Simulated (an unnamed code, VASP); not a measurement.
# Cross-check of CoSi2 between VASP and the unnamed code

One calculation is typed for both programs; each brings its own data sets. How far apart do they land? The cell is taken from a series of runs on this material, whose earlier steps may have relaxed, scaled, displaced or heated it; both programs get it as it stands.

Program: the unnamed code. Level of theory: plane waves, with VASP 6.6.1 beside it; PBEsol. Results are calculated unless marked as measured.

**1. The starting structure**

Symmetry: Immm, No. 71, orthorhombic system. The conventional cell has a = 3.750 Å, b = 3.869 Å, c = 5.232 Å, α = 90.00°, β = 90.00°, γ = 90.00°. Nearest to Si lie 4 Co at 2.30 to 2.32 Å. Co has 8 Si at 2.30 to 2.32 Å nearest. Farther neighbours are not listed.

Structure file:

```
Si Co
1.0
     0.04218    2.69379    2.61620
     2.69379    0.04218    2.61620
     2.73596    2.73596    0.00000
Si Co
2 1
Cartesian
  1.3680 1.3680 1.2877
  4.1039 4.1039 3.9447
  0.0000 0.0000 0.0000
```

**2. VASP: zone-centre phonons, PBEsol**

Second derivatives magnify differences that forces hide, and they need a tight electronic threshold.

Lines of VASP's logs that name or quote its potential files are left out.

Input file INCAR:

```
SYSTEM = CoSi2
PREC = Accurate
ENCUT = 600
EDIFF = 1E-08
NELM = 120
ISMEAR = 1
SIGMA = 0.2
LREAL = .FALSE.
ALGO = Normal
GGA = PS
NBANDS = 14
LASPH = .TRUE.
LORBIT = 11
LWAVE = .FALSE.
LCHARG = .FALSE.
ISIF = 2
IBRION = 8
GGA_COMPAT = .FALSE.
KPAR = 2
```

Input file POSCAR:

```
CoSi2
1.0
    0.0421760151      2.6937872585      2.6162019315
    2.6937872585      0.0421760151      2.6162019315
    2.7359632736      2.7359632736      0.0000000000
Si Co
2 1
Direct
    0.2460950206      0.2460950206      0.2539049794
    0.7539049794      0.7539049794      0.7460950206
    0.0000000000      0.0000000000      0.0000000000
```

Input file KPOINTS:

```
Automatic mesh
0
Gamma
16 16 16
0 0 0
```

The projector-augmented-wave data sets are Si and Co (PBE family, release 64).

Launch:

```
$ mpirun -np 2 vasp_std
```

Numbers of over 12 decimals in the logs are rounded to 6 here.

Log:

```text
[banner, memory and clock lines left out]
running    2 mpi-ranks, on    1 nodes
 distrk:  each k-point on    1 cores,    2 groups
 distr:  one band on    1 cores,    1 groups

 POSCAR found type information on POSCAR SiCo
 POSCAR found :  2 types and       3 ions
|                                                                             |
|               ----> ADVICE to this user running VASP <----                  |
|                                                                             |
|     You enforced a specific xc type in the INCAR file but a different       |
|     [... a line on the potential file left out ...]
|     I HOPE YOU KNOW WHAT YOU ARE DOING!                                     |
|                                                                             |

 LDA part: xc-table for (Slater+PW92), standard interpolation
 POSCAR, INCAR and KPOINTS ok, starting setup
 FFT: planning ... GRIDC
 FFT: planning ... GRID_SOFT
 FFT: planning ... GRID
 WAVECAR not read
 entering main loop
       N       E                     dE             d eps       ncg     rms          rms(c)
DAV:   1     0.701034564938E+02    0.70103E+02   -0.76466E+03 17428   0.131E+03
DAV:   2    -0.184280919980E+02   -0.88532E+02   -0.80624E+02 18204   0.241E+02
DAV:   3    -0.225151864718E+02   -0.40871E+01   -0.39635E+01 22738   0.581E+01
DAV:   4    -0.225967680829E+02   -0.81582E-01   -0.81454E-01 20816   0.763E+00
DAV:   5    -0.225992355168E+02   -0.24674E-02   -0.24672E-02 23362   0.142E+00    0.153E+01
DAV:   6    -0.264078634087E+02   -0.38086E+01   -0.33409E+01 19832   0.124E+02    0.183E+01
DAV:   7    -0.209884755119E+02    0.54194E+01   -0.14471E+01 22176   0.971E+01    0.346E+00
DAV:   8    -0.209995020132E+02   -0.11027E-01   -0.10357E+00 21660   0.763E+00    0.197E+00
DAV:   9    -0.209592358116E+02    0.40266E-01   -0.10667E-01 21450   0.649E+00    0.475E-01
DAV:  10    -0.209587144724E+02    0.52134E-03   -0.75447E-03 26156   0.132E+00    0.122E-01
DAV:  11    -0.209585297244E+02    0.18475E-03   -0.73318E-04 25044   0.523E-01    0.426E-02
DAV:  12    -0.209585422224E+02   -0.12498E-04   -0.45178E-05 21038   0.559E-02    0.205E-02
DAV:  13    -0.209585399484E+02    0.22740E-05   -0.42292E-06 26300   0.288E-02    0.613E-03
DAV:  14    -0.209585399204E+02    0.28027E-07   -0.11464E-06 27278   0.154E-02    0.296E-03
DAV:  15    -0.209585399808E+02   -0.60461E-07   -0.14118E-07 26386   0.689E-03    0.914E-04
DAV:  16    -0.209585400157E+02   -0.34848E-07   -0.14950E-08 13000   0.174E-03    0.241E-04
DAV:  17    -0.209585400158E+02   -0.16894E-09   -0.62343E-09 11514   0.655E-04
   1 F= -.20958540E+02 E0= -.20958859E+02  d E =0.955470E-03
 Linear response reoptimize wavefunctions to high precision
DAV:   1    -0.209585400172E+02   -0.13426E-08   -0.70968E-10 13936   0.352E-04
DAV:   2    -0.209585400172E+02   -0.54570E-11   -0.16301E-10 10806   0.116E-04
 Linear response DOF=           4
 Linear response progress:
  Degree of freedom:   1/  4
       N       E                     dE             d eps       ncg     rms          rms(c)
RMM:   1    -0.205817862632E-01   -0.20582E-01    0.25875E-02144205   0.130E+00
RMM:   2    -0.178336512366E-01    0.27481E-02   -0.99165E-04 80758   0.578E-01    0.977E-02
RMM:   3    -0.180345821599E-01   -0.20093E-03   -0.53177E-04 95633   0.176E-01    0.523E-02
RMM:   4    -0.182334693367E-01   -0.19889E-03   -0.87248E-05 89379   0.730E-02    0.851E-03
RMM:   5    -0.182214554201E-01    0.12014E-04   -0.75922E-06 99652   0.216E-02    0.547E-03
RMM:   6    -0.181962801288E-01    0.25175E-04   -0.14642E-06 99003   0.926E-03    0.140E-03
RMM:   7    -0.182058992129E-01   -0.96191E-05   -0.17451E-07 89935   0.437E-03    0.773E-04
RMM:   8    -0.182092937429E-01   -0.33945E-05   -0.98894E-08 98485   0.219E-03    0.425E-04
RMM:   9    -0.182079428701E-01    0.13509E-05   -0.53000E-10101377   0.667E-04    0.913E-05
RMM:  10    -0.182080546140E-01   -0.11174E-06   -0.21725E-09105233   0.196E-04    0.217E-05
RMM:  11    -0.182080305234E-01    0.24091E-07   -0.23314E-09105062   0.652E-05    0.105E-05
RMM:  12    -0.182080313279E-01   -0.80454E-09   -0.10651E-09111548   0.261E-05    0.356E-06
 first order change of Fermi-energy  -0.84708E-05
 force on displaced ion       1 direction 1 :  -8.360   0.507   0.000
 Linear response progress:
  Degree of freedom:   2/  4
       N       E                     dE             d eps       ncg     rms          rms(c)
RMM:   1    -0.204274292365E-01   -0.20427E-01    0.32688E-02 43199   0.130E+00
RMM:   2    -0.179566398011E-01    0.24708E-02   -0.95408E-04 24552   0.563E-01    0.104E-01
RMM:   3    -0.181632733700E-01   -0.20663E-03   -0.52100E-04 28052   0.184E-01    0.589E-02
RMM:   4    -0.183443828345E-01   -0.18111E-03   -0.20054E-04 22761   0.177E-01    0.672E-02
RMM:   5    -0.183709998145E-01   -0.26617E-04   -0.78969E-05 22439   0.121E-01    0.805E-03
RMM:   6    -0.183594492513E-01    0.11551E-04   -0.11299E-05 29758   0.240E-02    0.497E-03
RMM:   7    -0.183368450042E-01    0.22604E-04   -0.16612E-06 27218   0.114E-02    0.188E-03
RMM:   8    -0.183494572502E-01   -0.12612E-04   -0.29833E-07 27059   0.528E-03    0.407E-04
RMM:   9    -0.183493666718E-01    0.90578E-07   -0.43196E-08 31532   0.172E-03    0.175E-04
RMM:  10    -0.183486412587E-01    0.72541E-06   -0.37515E-09 30271   0.545E-04    0.861E-05
RMM:  11    -0.183489667279E-01   -0.32547E-06    0.28410E-10 28428   0.251E-04    0.223E-05
RMM:  12    -0.183489590430E-01    0.76849E-08   -0.27763E-10 32202   0.930E-05    0.119E-05
 first order change of Fermi-energy  -0.47020E-01
 force on displaced ion       1 direction 3 :   0.000   0.000  -9.740
 Linear response progress:
  Degree of freedom:   3/  4
       N       E                     dE             d eps       ncg     rms          rms(c)
RMM:   1    -0.175863223817E+00   -0.17586E+00   -0.13416E-01 50368   0.267E+00
RMM:   2    -0.172197323111E+00    0.36659E-02   -0.30278E-03 43714   0.734E-01    0.192E-01
RMM:   3    -0.172126496076E+00    0.70827E-04   -0.57332E-04 48055   0.179E-01    0.112E-01
RMM:   4    -0.172714627573E+00   -0.58813E-03   -0.35504E-04 51177   0.132E-01    0.970E-03
RMM:   5    -0.172691799926E+00    0.22828E-04   -0.16614E-05 51757   0.348E-02    0.479E-03
RMM:   6    -0.172676207213E+00    0.15593E-04   -0.11752E-06 52749   0.877E-03    0.195E-03
RMM:   7    -0.172665511237E+00    0.10696E-04   -0.15341E-07 45697   0.449E-03    0.123E-03
RMM:   8    -0.172656624991E+00    0.88862E-05   -0.28888E-08 47351   0.216E-03    0.374E-04
RMM:   9    -0.172653378222E+00    0.32468E-05   -0.58065E-09 52123   0.720E-04    0.512E-05
RMM:  10    -0.172653042282E+00    0.33594E-06   -0.54264E-10 55996   0.174E-04    0.234E-05
RMM:  11    -0.172652832976E+00    0.20931E-06   -0.25205E-10 54586   0.649E-05    0.417E-06
RMM:  12    -0.172652871593E+00   -0.38617E-07   -0.24375E-10 55944   0.304E-05    0.210E-06
RMM:  13    -0.172652844630E+00    0.26963E-07   -0.18586E-10 58449   0.191E-05    0.510E-07
RMM:  14    -0.172652848810E+00   -0.41809E-08   -0.89871E-10 46758   0.148E-05    0.171E-07
 first order change of Fermi-energy   0.39617E-04
 force on displaced ion       3 direction 1 : -11.921   0.882   0.000
 Linear response progress:
  Degree of freedom:   4/  4
       N       E                     dE             d eps       ncg     rms          rms(c)
RMM:   1    -0.175579534455E+00   -0.17558E+00   -0.13135E-01 28556   0.266E+00
RMM:   2    -0.172334812833E+00    0.32447E-02   -0.29190E-03 24764   0.715E-01    0.192E-01
RMM:   3    -0.172268092499E+00    0.66720E-04   -0.53034E-04 27251   0.173E-01    0.112E-01
RMM:   4    -0.172883005724E+00   -0.61491E-03   -0.36026E-04 28807   0.134E-01    0.891E-03
RMM:   5    -0.172852347004E+00    0.30659E-04   -0.15156E-05 29142   0.339E-02    0.494E-03
RMM:   6    -0.172840802646E+00    0.11544E-04   -0.11278E-06 27639   0.107E-02    0.398E-03
RMM:   7    -0.172824808030E+00    0.15995E-04   -0.33313E-07 24983   0.747E-03    0.972E-04
RMM:   8    -0.172813298214E+00    0.11510E-04   -0.10060E-07 30010   0.227E-03    0.412E-04
RMM:   9    -0.172809838343E+00    0.34599E-05   -0.11970E-08 28022   0.922E-04    0.145E-04
RMM:  10    -0.172808790206E+00    0.10481E-05   -0.17789E-09 27949   0.335E-04    0.417E-05
RMM:  11    -0.172808779461E+00    0.10744E-07   -0.13010E-09 30701   0.145E-04    0.997E-06
RMM:  12    -0.172808738875E+00    0.40586E-07   -0.11154E-09 31161   0.554E-05    0.516E-06
RMM:  13    -0.172808720943E+00    0.17932E-07   -0.10772E-09 30190   0.342E-05    0.223E-06
RMM:  14    -0.172808725946E+00   -0.50033E-08   -0.12284E-09 31460   0.222E-05    0.788E-07
 first order change of Fermi-energy   0.12734E-03
 force on displaced ion       3 direction 3 :  -0.000  -0.000 -12.067
 Linear response finished
```

Hardware: 2 MPI ranks of Intel Xeon Platinum 8559C (Emerald Rapids), shared host.

From OUTCAR (step 2):

```text
ion  position               nearest neighbor table
   1  0.246  0.246  0.254-   3 2.30   3 2.30   3 2.32   3 2.32   2 2.58   2 2.66   2 2.69   2 2.69
                             2 2.69   2 2.69
   2  0.754  0.754  0.746-   3 2.30   3 2.30   3 2.32   3 2.32   1 2.58   1 2.66   1 2.69   1 2.69
                             1 2.69   1 2.69
   3  0.000  0.000  0.000-   2 2.30   2 2.30   1 2.30   1 2.30   2 2.32   1 2.32   2 2.32   1 2.32

  LATTYP: Found a body centered orthorhombic cell.
 ALAT       =     3.7499445826
 B/A-ratio  =     1.0318116128
 C/A-ratio  =     1.3953283169

 Subroutine GETGRP returns: Found  8 space group operations
 (whereof  8 operations were pure point group operations)

The static configuration has the point symmetry D_2h.

 Found    621 irreducible k-points:

   k-points           NKPTS =    621   k-points in BZ     NKDIM =    621   number of bands    NBANDS=     14

   dimension x,y,z NGX =    30 NGY =   30 NGZ =   32
   dimension x,y,z NGXF=    60 NGYF=   60 NGZF=   64

   ENCUT  =  600.0 eV  44.10 Ry    6.64 a.u.   7.50  7.50  7.73*2*pi/ulx,y,z

   NELECT =      17.0000    total number of electrons

 k-points in reciprocal lattice and weights: Automatic mesh
   0.00000000  0.00000000  0.00000000       0.000
   0.06250000  0.00000000  0.00000000       0.001
   0.12500000  0.00000000  0.00000000       0.001
   0.18750000  0.00000000  0.00000000       0.001
   0.25000000  0.00000000  0.00000000       0.001
   0.31250000  0.00000000  0.00000000       0.001
   0.37500000  0.00000000  0.00000000       0.001
   0.43750000  0.00000000  0.00000000       0.001
   0.50000000  0.00000000  0.00000000       0.000
[...]
0.25000000  0.25000000  0.50000000       0.000
  -0.25000000  0.25000000  0.50000000       0.000

 average (electrostatic) potential at core
       1 -79.0282       2 -79.0282       3 -77.9320

  Total       -0.7977696     -0.7977696      0.0088998     -0.8011291      0.0000000      0.0000000
  in kB      -33.6718298    -33.6718298      0.3756387    -33.8136242      0.0000000      0.0000000
  external PRESSURE =     -22.3226737 kB  Pullay stress =       0.0000000 kB

  energy-cutoff  :      600.00
  volume of cell :       37.96
      direct lattice vectors                 reciprocal lattice vectors
     0.042176015  2.693787259  2.616201932    -0.188564595  0.188564595  0.191116746
     2.693787259  0.042176015  2.616201932     0.188564595 -0.188564595  0.191116746
     2.735963274  2.735963274  0.000000000     0.182750991  0.182750991 -0.191116746

 POSITION                                       TOTAL-FORCE (eV/Angst)
 -----------------------------------------------------------------------------------
      1.36798      1.36798      1.28767        -0.000000     -0.000000     -0.000182
      4.10394      4.10394      3.94474         0.000000      0.000000      0.000182
      0.00000      0.00000      0.00000         0.000000      0.000000     -0.000000
 -----------------------------------------------------------------------------------
    total drift:                                0.000000      0.000000      0.000000

 Eigenvectors and eigenvalues of the dynamical matrix
 ----------------------------------------------------

   1 f  =   10.815575 THz    67.956263 2PiTHz  360.768753 cm-1    44.729605 meV
             X         Y         Z           dx          dy          dz
      1.367982  1.367982  1.287669    -0.000000   -0.000000   -0.707107
      4.103945  4.103945  3.944735     0.000000    0.000000    0.707107
      0.000000  0.000000  0.000000     0.000000   -0.000000    0.000000

   2 f  =   10.430552 THz    65.537089 2PiTHz  347.925753 cm-1    43.137276 meV
             X         Y         Z           dx          dy          dz
      1.367982  1.367982  1.287669     0.357756   -0.357756   -0.000000
      4.103945  4.103945  3.944735     0.357756   -0.357756    0.000000
      0.000000  0.000000  0.000000    -0.493985    0.493985   -0.000000

   3 f  =   10.128145 THz    63.637012 2PiTHz  337.838555 cm-1    41.886624 meV
             X         Y         Z           dx          dy          dz
      1.367982  1.367982  1.287669     0.000000   -0.000000   -0.506050
      4.103945  4.103945  3.944735     0.000000   -0.000000   -0.506050
      0.000000  0.000000  0.000000    -0.000000    0.000000    0.698445

   4 f  =    9.930744 THz    62.396702 2PiTHz  331.253950 cm-1    41.070237 meV
             X         Y         Z           dx          dy          dz
      1.367982  1.367982  1.287669    -0.500000    0.500000   -0.000000
      4.103945  4.103945  3.944735     0.500000   -0.500000    0.000000
      0.000000  0.000000  0.000000    -0.000000   -0.000000   -0.000000

   5 f  =    9.686499 THz    60.862067 2PiTHz  323.106822 cm-1    40.060122 meV
             X         Y         Z           dx          dy          dz
      1.367982  1.367982  1.287669    -0.357808   -0.357808   -0.000000
      4.103945  4.103945  3.944735    -0.357808   -0.357808    0.000000
      0.000000  0.000000  0.000000     0.493910    0.493910    0.000000

   6 f  =    9.414119 THz    59.150654 2PiTHz  314.021206 cm-1    38.933650 meV
             X         Y         Z           dx          dy          dz
      1.367982  1.367982  1.287669    -0.500000   -0.500000    0.000000
      4.103945  4.103945  3.944735     0.500000    0.500000   -0.000000
      0.000000  0.000000  0.000000     0.000000    0.000000    0.000000

   7 f/i=    0.000459 THz     0.002882 2PiTHz    0.015302 cm-1     0.001897 meV
             X         Y         Z           dx          dy          dz
      1.367982  1.367982  1.287669     0.349300   -0.349300   -0.000000
      4.103945  4.103945  3.944735     0.349300   -0.349300   -0.000000
      0.000000  0.000000  0.000000     0.505944   -0.505944   -0.000000

   8 f/i=    0.001002 THz     0.006296 2PiTHz    0.033422 cm-1     0.004144 meV
             X         Y         Z           dx          dy          dz
      1.367982  1.367982  1.287669    -0.349247   -0.349247   -0.000000
      4.103945  4.103945  3.944735    -0.349247   -0.349247   -0.000000
      0.000000  0.000000  0.000000    -0.506017   -0.506017   -0.000000

   9 f/i=    0.001739 THz     0.010928 2PiTHz    0.058014 cm-1     0.007193 meV
             X         Y         Z           dx          dy          dz
      1.367982  1.367982  1.287669    -0.000000   -0.000000    0.493876
      4.103945  4.103945  3.944735    -0.000000   -0.000000    0.493876
      0.000000  0.000000  0.000000    -0.000000   -0.000000    0.715663

 ELASTIC MODULI CONTR FROM IONIC RELAXATION (kBar)
 Direction    XX          YY          ZZ          XY          YZ          ZX
 --------------------------------------------------------------------------------
 XX          -5.0123     -5.0123      8.1643     48.5798      0.0000     -0.0000
 YY          -5.0123     -5.0123      8.1643     48.5798      0.0000     -0.0000
 ZZ           8.1643      8.1643    -13.2983    -79.1285     -0.0000      0.0000
 XY          48.5798     48.5798    -79.1285   -470.8377     -0.0000      0.0000
 YZ           0.0000      0.0000     -0.0000     -0.0000   -631.6693     23.7280
 ZX          -0.0000     -0.0000      0.0000      0.0000     23.7280   -627.5968
 --------------------------------------------------------------------------------
```

This run has no spin polarisation, so a moment on Co, if there is one, isn't seen. Its electron count is odd, so without a moment it is a metal by construction. Energies printed during the response cycles are not total energies of the cell.

[end of part 1 of 2]

[Lines on the potential files, build, host, timing and source positions are cut from VASP's logs without a mark.]

[Logs are printed without paths, hosts, clocks, repeated set-up lines and the standing remarks that a program may print on its own settings, such as how far it seeks lower states.]

[Hosts, paths, dates, database ids (printed as entryN), source tags and the programs' standing remarks are cut or masked in the printed files.]

[VASP runs that did not converge can be left out without a line of their own.]
